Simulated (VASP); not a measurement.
# ZrHg3 (Pm-3m) in VASP: a series of runs, part 2 of 2

VASP 6.6.1. The steps go on from the part before.

### Step 3. Electric field gradients, PBE

Contents of INCAR:

```
PREC = Accurate
ENCUT = 520
EDIFF = 1E-8
ISMEAR = -1
SIGMA = 0.05
LREAL = False
LASPH = True
NELM = 100
ALGO = Normal
ISIF = 2
LWAVE = False
LCHARG = False
GGA = PE
LEFG = True
NBANDS = 32
```

Contents of KPOINTS:

```
Automatic mesh
0
Gamma
  8 8 8
```

Contents of POSCAR:

```
ZrHg3
1.0
    4.3652000000      0.0000000000      0.0000000000
    0.0000000000      4.3652000000      0.0000000000
    0.0000000000      0.0000000000      4.3652000000
Zr Hg
1 3
Direct
    0.0000000000      0.0000000000      0.0000000000
    0.0000000000      0.5000000000      0.5000000000
    0.5000000000      0.0000000000      0.5000000000
    0.5000000000      0.5000000000      0.0000000000
```

Potentials or basis: VASP PAW PBE potentials, release 64 (Zr_sv, Hg).

On the command line:

```bash
> cat potpaw_PBE.64/Zr_sv/POTCAR potpaw_PBE.64/Hg/POTCAR > POTCAR
> mpirun -np 1 vasp_std > vasp.out
```

OUTCAR:

```text
PREC = Accurate
   ENCUT = 520
   EDIFF = 1E-8
   ISMEAR = -1
   LREAL = False
   LASPH = True
   NELM = 100
   ISIF = 2
   GGA = PE

 ion  position               nearest neighbor table
   1  0.000  0.000  0.000-   2 3.09   3 3.09   4 3.09   2 3.09   3 3.09   2 3.09   4 3.09   2 3.09
                             3 3.09   4 3.09   3 3.09   4 3.09
   2  0.000  0.500  0.500-   1 3.09   3 3.09   4 3.09   1 3.09   4 3.09   1 3.09   3 3.09   1 3.09
                             3 3.09   4 3.09   4 3.09   3 3.09
   3  0.500  0.000  0.500-   1 3.09   2 3.09   4 3.09   1 3.09   4 3.09   2 3.09   4 3.09   4 3.09
                             1 3.09   2 3.09   1 3.09   2 3.09
   4  0.500  0.500  0.000-   1 3.09   2 3.09   3 3.09   2 3.09   3 3.09   1 3.09   3 3.09   3 3.09
                             1 3.09   2 3.09   2 3.09   1 3.09

  LATTYP: Found a simple cubic cell.
 ALAT       =     4.3652000000

  Lattice vectors:

 A1 = (   4.3652000000,   0.0000000000,   0.0000000000)
 A2 = (   0.0000000000,   4.3652000000,   0.0000000000)
 A3 = (   0.0000000000,   0.0000000000,   4.3652000000)

Analysis of symmetry for initial positions (statically):
=====================================================================
 Subroutine PRICEL returns:
 Original cell was already a primitive cell.

 Routine SETGRP: Setting up the symmetry group for a
 simple cubic supercell.

 Subroutine GETGRP returns: Found 48 space group operations
 (whereof 48 operations were pure point group operations)
 out of a pool of 48 trial point group operations.

The static configuration has the point symmetry O_h .

Analysis of symmetry for dynamics (positions and initial velocities):
=====================================================================
 Subroutine PRICEL returns:
 Original cell was already a primitive cell.

 Routine SETGRP: Setting up the symmetry group for a
 simple cubic supercell.

 Subroutine GETGRP returns: Found 48 space group operations
 (whereof 48 operations were pure point group operations)
 out of a pool of 48 trial point group operations.

The dynamic configuration has the point symmetry O_h .

 Subroutine INISYM returns: Found 48 space group operations
 (whereof 48 operations are pure point group operations),
 and found     1 'primitive' translations

----------------------------------------------------------------------------------------

                                     Primitive cell

  volume of cell :      83.1788

  direct lattice vectors                    reciprocal lattice vectors
     4.365200000  0.000000000  0.000000000     0.229084578  0.000000000  0.000000000
     0.000000000  4.365200000  0.000000000     0.000000000  0.229084578  0.000000000
     0.000000000  0.000000000  4.365200000     0.000000000  0.000000000  0.229084578

  length of vectors
     4.365200000  4.365200000  4.365200000     0.229084578  0.229084578  0.229084578

  position of ions in fractional coordinates (direct lattice)
     0.000000000  0.000000000  0.000000000
     0.000000000  0.500000000  0.500000000
[... 96 lines left out ...]
   ISMEAR =    -1;   SIGMA  =   0.05  broadening in eV -4-tet -1-fermi 0-gaus
   EFERMI_NEDOS =   21; number of points for ismear=-14 and -15
   IALGO  =     38    algorithm
   IMIX   =      4    mixing-type and parameters
     AMIX     =   0.40;   BMIX     =  1.00
     AMIX_MAG =   1.60;   BMIX_MAG =  1.00
  volume/ion in A,a.u.               =      20.79       140.33
  Fermi-wavevector in a.u.,A,eV,Ry     =   1.362964  2.575629 25.275152  1.857671
  Thomas-Fermi vector in A             =   2.489408
   LORBIT       =      0    0 simple, 1 ext, 2 COOP (PROOUT), +10 PAW based schemes
   GGA     = PE    functional components
   LHFCALC =     F    Hartree Fock is set to
   AEXX    =    0.0000 exact exchange contribution
   IVDW    =     0    specifies the selected vdW correction
   LEPSILON=     F    determine dielectric tensor
   LRPA    =     F    only Hartree local field effects (RPA)
 non-spin polarized calculation
  energy-cutoff  :      520.00
  volume of cell :       83.18
 maximum number of plane-waves:      2272
   NGX = 17   NGY = 17   NGZ = 17

 number of electron      47.9999988 magnetization

 Free energy of the ion-electron system (eV)
  ---------------------------------------------------
  ext. energy  EPLUGINS =         0.00000000
  ---------------------------------------------------
  free energy    TOTEN  =        -9.23257055 eV

  energy without entropy =       -9.20022333  energy(sigma->0) =       -9.21639694

 E-fermi :   5.5081     XC(G=0): -11.6221

 val. band max:        5.4995477185   @ k =   0.2500   0.2500   0.2500
 cond. band min:       5.5117939760   @ k =   0.2500   0.1250   0.0000
 fundamental gap:      0.0122462576
 Fermi energy:         5.5081368601

 k-point     1 :       0.0000    0.0000    0.0000
  band No.  band energies     occupation
      1     -43.8041      2.00000
      2     -21.8246      2.00000
      3     -21.8246      2.00000
      4     -21.8246      2.00000
      5      -4.0319      2.00000
      6      -2.9344      2.00000
[... 829 lines left out ...]
     31      11.4384      0.00000
     32      13.1158      0.00000

 [... further k-points ...]

------------------------ aborting loop because EDIFF is reached ----------------------------------------

  FORCE on cell =-STRESS in cart. coord.  units (eV):
  Direction    XX          YY          ZZ          XY          YZ          ZX
  --------------------------------------------------------------------------------------
  -------------------------------------------------------------------------------------
  Total        3.0613973      3.0613973      3.0613973      0.0000000      0.0000000     -0.0000000
  in kB       58.9681948     58.9681948     58.9681948      0.0000000      0.0000000     -0.0000000
  external PRESSURE =      58.9681948 kB  Pullay stress =       0.0000000 kB

 VOLUME and BASIS-vectors are now :
 -----------------------------------------------------------------------------
  energy-cutoff  :      520.00
  volume of cell :       83.18
      direct lattice vectors                 reciprocal lattice vectors
     4.365200000  0.000000000  0.000000000     0.229084578  0.000000000  0.000000000
     0.000000000  4.365200000  0.000000000     0.000000000  0.229084578  0.000000000
     0.000000000  0.000000000  4.365200000     0.000000000  0.000000000  0.229084578

 POSITION                                       TOTAL-FORCE (eV/Angst)
 -----------------------------------------------------------------------------------
      0.00000      0.00000      0.00000         0.000000      0.000000      0.000000
      0.00000      2.18260      2.18260         0.000000      0.000000      0.000000
      2.18260      0.00000      2.18260         0.000000      0.000000      0.000000
      2.18260      2.18260      0.00000         0.000000      0.000000      0.000000
 -----------------------------------------------------------------------------------
    total drift:                                0.000000     -0.000000     -0.000000

  FREE ENERGIE OF THE ION-ELECTRON SYSTEM (eV)
  ---------------------------------------------------
  free  energy   TOTEN  =        -9.2325705544 eV

  energy  without entropy=       -9.2002233329  energy(sigma->0) =       -9.21639694

 Electric field gradients (V/A^2)
---------------------------------------------------------------------
 ion       V_xx      V_yy      V_zz      V_xy      V_xz      V_yz
---------------------------------------------------------------------
   1      -0.000    -0.000     0.000    -0.000    -0.000     0.000
   2     218.177  -109.088  -109.088    -0.000     0.000     0.000
   3    -109.088   218.177  -109.088     0.000    -0.000    -0.000
   4    -109.088  -109.088   218.177     0.000    -0.000    -0.000
---------------------------------------------------------------------

 Electric field gradients after diagonalization (V/A^2)
 (convention: |V_zz| > |V_xx| > |V_yy|)
----------------------------------------------------------------------
 ion       V_xx      V_yy      V_zz     asymmetry (V_yy - V_xx)/ V_zz
----------------------------------------------------------------------
   1      -0.000    -0.000     0.000       0.090
   2    -109.088  -109.088   218.177       0.000
   3    -109.088  -109.088   218.177       0.000
   4    -109.088  -109.088   218.177       0.000
----------------------------------------------------------------------

           NMR quadrupolar parameters

 Cq : quadrupolar parameter    Cq=e*Q*V_zz/h
 eta: asymmetry parameters     (V_yy - V_xx)/ V_zz
 Q  : nuclear electric quadrupole moment in mb (millibarn)
----------------------------------------------------------------------
 ion       Cq(MHz)       eta       Q (mb)
----------------------------------------------------------------------
   1       0.000       0.090       1.000
   2       0.528       0.000       1.000
   3       0.528       0.000       1.000
   4       0.528       0.000       1.000
----------------------------------------------------------------------
```

OSZICAR:

```text
N       E                     dE             d eps       ncg     rms          rms(c)
DAV:   1     0.448365885306E+03    0.44837E+03   -0.25163E+04  2240   0.151E+03
DAV:   2     0.736354673661E+01   -0.44100E+03   -0.42156E+03  2384   0.419E+02
DAV:   3    -0.937740253409E+01   -0.16741E+02   -0.16418E+02  3152   0.841E+01
DAV:   4    -0.989527912531E+01   -0.51788E+00   -0.51688E+00  2848   0.948E+00
DAV:   5    -0.989940513512E+01   -0.41260E-02   -0.41249E-02  2736   0.896E-01    0.128E+01
DAV:   6    -0.932292954091E+01    0.57648E+00   -0.11302E+00  2376   0.864E+00    0.768E+00
DAV:   7    -0.923757002548E+01    0.85360E-01   -0.31058E-01  2728   0.390E+00    0.319E+00
DAV:   8    -0.923264337754E+01    0.49266E-02   -0.32458E-02  2568   0.150E+00    0.387E-01
DAV:   9    -0.923246837704E+01    0.17500E-03   -0.12177E-03  2608   0.253E-01    0.158E-01
DAV:  10    -0.923257956637E+01   -0.11119E-03   -0.18925E-04  2776   0.105E-01    0.327E-02
DAV:  11    -0.923256995474E+01    0.96116E-05   -0.12847E-05  3008   0.267E-02    0.103E-02
DAV:  12    -0.923257116520E+01   -0.12105E-05   -0.12475E-06  2640   0.717E-03    0.791E-03
DAV:  13    -0.923257060137E+01    0.56383E-06   -0.52622E-07  2560   0.514E-03    0.195E-03
DAV:  14    -0.923257056527E+01    0.36101E-07   -0.27263E-08  2552   0.978E-04    0.665E-04
DAV:  15    -0.923257055377E+01    0.11497E-07   -0.18092E-09  1392   0.300E-04    0.781E-05
DAV:  16    -0.923257055435E+01   -0.57935E-09   -0.21536E-10  1328   0.963E-05
   1 F= -.92325706E+01 E0= -.92163969E+01  d E =-.323472E-01
```

Wall time 55 s (1 thread of Intel Xeon Platinum 8488C (Sapphire Rapids), shared host); peak memory 0.23 GiB.

What came out:

```
Free energy            : -9.2326 eV
Pressure               : 5.9 GPa
Band gap on the k mesh : none (metal or under the smearing width)
```

Levels at points of the mesh, in eV from the Fermi level:
```tsv
k point	band 22	band 23	band 24	band 25	band 26	band 27
(0.00, 0.00, 0.00)	-0.91	0.08	0.08	0.08	2.16	2.16
(0.50, 0.00, 0.00)	-0.51	-0.51	-0.16	0.62	1.47	2.03
(0.50, 0.50, 0.00)	-3.60	-2.96	0.18	0.18	1.68	2.54
(0.50, 0.50, 0.50)	-2.69	-2.18	-1.25	-1.25	-1.25	2.24
```

Electric field gradients, principal values (V/Å²):
| atom | Vxx | Vyy | Vzz |
| --- | --- | --- | --- |
| 1 Zr | 0.000 | 0.000 | 0.000 |
| 2 Hg | -109.088 | -109.088 | 218.177 |
| 3 Hg | -109.088 | -109.088 | 218.177 |
| 4 Hg | -109.088 | -109.088 | 218.177 |

Spin-orbit coupling is left out, which matters for the levels of Hg.
